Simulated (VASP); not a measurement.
# AlV (Cmmm) in VASP: further runs, part 2 of 2

VASP 6.6.1. Earlier steps stand in the parts before.

### 4 Single point, PBEsol

This run uses another cell than the first one, of 13.84 Å³/atom.

INCAR

```
PREC = Accurate
ENCUT = 520
EDIFF = 1E-6
ISMEAR = 0
SIGMA = 0.1
LREAL = False
LASPH = True
NELM = 60
ALGO = Fast
ISIF = 2
LWAVE = False
LCHARG = False
GGA = PS
NBANDS = 24
```

KPOINTS

```
regular mesh
0
Gamma
  12 10 10
```

POSCAR

```
AlV
1.0
    3.4912140391      0.0000000000      0.0000000000
    0.0000000000      3.9277159529      0.0000000000
    0.0000000000      0.0000000000      4.0370676416
Al V
2 2
Direct
    0.0000000000      0.0000000000      0.0000000000
    0.5000000000      0.5000000000      0.0000000000
    0.5000000000      0.0000000000      0.5000000000
    0.0000000000      0.5000000000      0.5000000000
```

Potentials or basis: VASP PAW PBE potentials, release 64 (Al, V_sv).

The run is started by

```
$ cat potpaw_PBE.64/Al/POTCAR potpaw_PBE.64/V_sv/POTCAR > POTCAR
$ mpirun -np 1 vasp_std > vasp.out
```

OUTCAR:

```text
PREC = Accurate
   ENCUT = 520
   EDIFF = 1E-6
   ISMEAR = 0
   LREAL = False
   LASPH = True
   NELM = 60
   ISIF = 2
   GGA = PS

 ion  position               nearest neighbor table
   1  0.000  0.000  0.000-   2 2.63   2 2.63   2 2.63   2 2.63   3 2.67   3 2.67   3 2.67   3 2.67
                             4 2.82   4 2.82   4 2.82   4 2.82
   2  0.500  0.500  0.000-   1 2.63   1 2.63   1 2.63   1 2.63   4 2.67   4 2.67   4 2.67   4 2.67
                             3 2.82   3 2.82   3 2.82   3 2.82
   3  0.500  0.000  0.500-   4 2.63   4 2.63   4 2.63   4 2.63   1 2.67   1 2.67   1 2.67   1 2.67
                             2 2.82   2 2.82   2 2.82   2 2.82
   4  0.000  0.500  0.500-   3 2.63   3 2.63   3 2.63   3 2.63   2 2.67   2 2.67   2 2.67   2 2.67
                             1 2.82   1 2.82   1 2.82   1 2.82

  LATTYP: Found a simple orthorhombic cell.
 ALAT       =     3.4912140391
 B/A-ratio  =     1.1250286888
 C/A-ratio  =     1.1563506552

  Lattice vectors:

 A1 = (   3.4912140391,   0.0000000000,   0.0000000000)
 A2 = (   0.0000000000,   3.9277159529,   0.0000000000)
 A3 = (   0.0000000000,   0.0000000000,   4.0370676416)

Analysis of symmetry for initial positions (statically):
=====================================================================
 Subroutine PRICEL returns following result:

  LATTYP: Found a base centered orthorhombic cell.
 ALAT       =     3.4912140391
 B/A-ratio  =     1.1250286888
 C/A-ratio  =     1.1563506552

  Lattice vectors:

 A1 = (   1.7456070195,  -1.9638579765,   0.0000000000)
 A2 = (   1.7456070195,   1.9638579764,   0.0000000000)
 A3 = (   0.0000000000,   0.0000000000,   4.0370676416)

   2 primitive cells build up your supercell.

 Routine SETGRP: Setting up the symmetry group for a
 simple orthorhombic supercell.

 Subroutine GETGRP returns: Found  8 space group operations
 (whereof  8 operations were pure point group operations)
 out of a pool of  8 trial point group operations.

The static configuration has the point symmetry D_2h.
[... 144 lines left out ...]
     AMIX     =   0.40;   BMIX     =  1.00
     AMIX_MAG =   1.60;   BMIX_MAG =  1.00
  volume/ion in A,a.u.               =      13.84        93.39
  Fermi-wavevector in a.u.,A,eV,Ry     =   1.363737  2.577089 25.303825  1.859779
  Thomas-Fermi vector in A             =   2.490114
   LORBIT       =      0    0 simple, 1 ext, 2 COOP (PROOUT), +10 PAW based schemes
   GGA     = PS    functional components
   LHFCALC =     F    Hartree Fock is set to
   AEXX    =    0.0000 exact exchange contribution
   IVDW    =     0    specifies the selected vdW correction
   LEPSILON=     F    determine dielectric tensor
   LRPA    =     F    only Hartree local field effects (RPA)
 non-spin polarized calculation
 RMM-DIIS sequential band-by-band and
 Gauss-broadening in eV      SIGMA  =   0.10
  energy-cutoff  :      520.00
  volume of cell :       55.36
 maximum number of plane-waves:      1515
 NGX is ok and might be reduce to    28
   NGX = 13   NGY = 15   NGZ = 15

 number of electron      31.9999997 magnetization

 Free energy of the ion-electron system (eV)
  ---------------------------------------------------
  ext. energy  EPLUGINS =         0.00000000
  ---------------------------------------------------
  free energy    TOTEN  =       -28.29783086 eV

  energy without entropy =      -28.28627404  energy(sigma->0) =      -28.29205245

 E-fermi :   9.5320     XC(G=0): -11.8988

 val. band max:        9.5318572643   @ k =   0.4167   0.1000   0.3000
 cond. band min:       9.5335700168   @ k =   0.4167   0.1000   0.4000
 fundamental gap:      0.0017127525
 Fermi energy:         9.5320164829

 k-point     1 :       0.0000    0.0000    0.0000
  band No.  band energies     occupation
      1     -54.2532      2.00000
      2     -54.1043      2.00000
      3     -28.3767      2.00000
      4     -28.3194      2.00000
      5     -28.3141      2.00000
      6     -28.1857      2.00000
[... 637 lines left out ...]
     23      13.9306      0.00000
     24      15.0247      0.00000

 [... further k-points ...]

------------------------ aborting loop because EDIFF is reached ----------------------------------------

  FORCE on cell =-STRESS in cart. coord.  units (eV):
  Direction    XX          YY          ZZ          XY          YZ          ZX
  --------------------------------------------------------------------------------------
  -------------------------------------------------------------------------------------
  Total        0.1473157      0.1178256      0.0355614      0.0000000      0.0000000      0.0000000
  in kB        4.2636052      3.4101052      1.0292172      0.0000000      0.0000000      0.0000000
  external PRESSURE =       2.9009759 kB  Pullay stress =       0.0000000 kB

 VOLUME and BASIS-vectors are now :
 -----------------------------------------------------------------------------
  energy-cutoff  :      520.00
  volume of cell :       55.36
      direct lattice vectors                 reciprocal lattice vectors
     3.491214039  0.000000000  0.000000000     0.286433312  0.000000000  0.000000000
     0.000000000  3.927715953  0.000000000     0.000000000  0.254600896  0.000000000
     0.000000000  0.000000000  4.037067642     0.000000000  0.000000000  0.247704544

 POSITION                                       TOTAL-FORCE (eV/Angst)
 -----------------------------------------------------------------------------------
      0.00000      0.00000      0.00000         0.000000     -0.000000     -0.000000
      1.74561      1.96386      0.00000         0.000000     -0.000000     -0.000000
      1.74561      0.00000      2.01853         0.000000      0.000000      0.000000
      0.00000      1.96386      2.01853         0.000000      0.000000     -0.000000
 -----------------------------------------------------------------------------------
    total drift:                                0.000000      0.000000      0.000000

  FREE ENERGIE OF THE ION-ELECTRON SYSTEM (eV)
  ---------------------------------------------------
  free  energy   TOTEN  =       -28.2978308617 eV

  energy  without entropy=      -28.2862740372  energy(sigma->0) =      -28.29205245
```

OSZICAR:

```text
N       E                     dE             d eps       ncg     rms          rms(c)
DAV:   1     0.347158000217E+03    0.34716E+03   -0.17878E+04 12728   0.135E+03
DAV:   2    -0.196378550943E+02   -0.36680E+03   -0.35507E+03 12248   0.436E+02
DAV:   3    -0.323758766337E+02   -0.12738E+02   -0.12078E+02 15760   0.878E+01
DAV:   4    -0.325846581545E+02   -0.20878E+00   -0.20846E+00 13440   0.112E+01
DAV:   5    -0.325882159785E+02   -0.35578E-02   -0.35574E-02 15280   0.148E+00    0.274E+01
RMM:   6    -0.292996894522E+02    0.32885E+01   -0.32751E+01 12591   0.412E+01    0.708E+00
RMM:   7    -0.283460868062E+02    0.95360E+00   -0.36332E+00 12233   0.161E+01    0.410E+00
RMM:   8    -0.283050217933E+02    0.41065E-01   -0.56816E-01 13537   0.334E+00    0.703E-01
RMM:   9    -0.282979774242E+02    0.70444E-02   -0.91398E-02 14039   0.143E+00    0.403E-01
RMM:  10    -0.282978129275E+02    0.16450E-03   -0.14974E-02 14764   0.673E-01    0.189E-01
RMM:  11    -0.282978207898E+02   -0.78623E-05   -0.17858E-03 14104   0.303E-01    0.115E-01
RMM:  12    -0.282978360414E+02   -0.15252E-04   -0.54794E-04 14355   0.161E-01    0.581E-02
RMM:  13    -0.282978600717E+02   -0.24030E-04   -0.35039E-04 12915   0.152E-01    0.669E-02
RMM:  14    -0.282978282784E+02    0.31793E-04   -0.12929E-04 12966   0.957E-02    0.192E-02
RMM:  15    -0.282978305904E+02   -0.23120E-05   -0.23750E-05 13856   0.294E-02    0.249E-02
RMM:  16    -0.282978308617E+02   -0.27134E-06   -0.29011E-06  9842   0.125E-02
   1 F= -.28297831E+02 E0= -.28292052E+02  d E =-.115568E-01
```

Run time: 7.9 min. Hardware: 1 thread of Intel Xeon 8259CL, shared host; peak memory 0.38 GiB.

What came out:

```yaml
Free_energy: -28.2978 eV
Pressure: 0.3 GPa
Band_gap_on_the_k_mesh: zero (bands 16 and 17 overlap by 2.15 eV)
```

Stress tensor (GPa, compression positive):
```
0.43 0.00 0.00
0.00 0.34 0.00
0.00 0.00 0.10
```

Levels at points of the mesh, in eV from the Fermi level:
```csv
k point,band 13,band 14,band 15,band 16,band 17,band 18,band 19,band 20
"(0.00, 0.00, 0.00)",-1.31,-1.30,-1.22,-1.02,-0.74,0.98,1.35,1.71
"(0.50, 0.00, 0.00)",-1.49,-1.49,-0.92,-0.92,0.13,0.13,1.45,1.45
"(0.00, 0.50, 0.00)",-1.54,-1.54,-0.07,-0.07,0.23,0.23,0.69,0.69
"(0.50, 0.50, 0.00)",-2.56,-2.56,-1.16,-1.16,1.27,1.27,1.83,1.83
"(0.00, 0.00, 0.50)",-2.00,-1.44,-0.54,1.15,1.24,1.54,1.61,2.53
"(0.50, 0.00, 0.50)",-1.14,-1.14,-0.23,-0.23,0.33,0.33,0.62,0.62
"(0.00, 0.50, 0.50)",-0.62,-0.62,0.23,0.23,0.31,0.31,0.78,0.78
"(0.50, 0.50, 0.50)",-1.93,-1.93,-1.24,-1.24,0.33,0.33,1.29,1.29
```

Caveat: the PAW data sets were made with another functional, which shifts forces and pressure a little.

### 5 Summary

```tsv
cell	gap on the mesh (eV)	pressure (GPa)
a = 3.421, b = 3.947, c = 4.057 Å, 4 atoms	none	1.7
a = 3.421, b = 3.964, c = 4.063 Å, 4 atoms	none	0.8
a = 3.491, b = 3.928, c = 4.037 Å, 4 atoms	none	0.3
```

Alike in all rows: task single point; level PBEsol; potentials or basis VASP PAW PBE potentials, release 64 (Al, V_sv); no spin polarisation; k mesh 12 × 10 × 10; cutoff (eV) 520; smearing gaussian 0.1 eV.

Caveats: the PAW data sets were made with another functional, which shifts forces and pressure a little.

Total energies depend on the potentials used, so only differences within one code and one set of settings carry meaning.
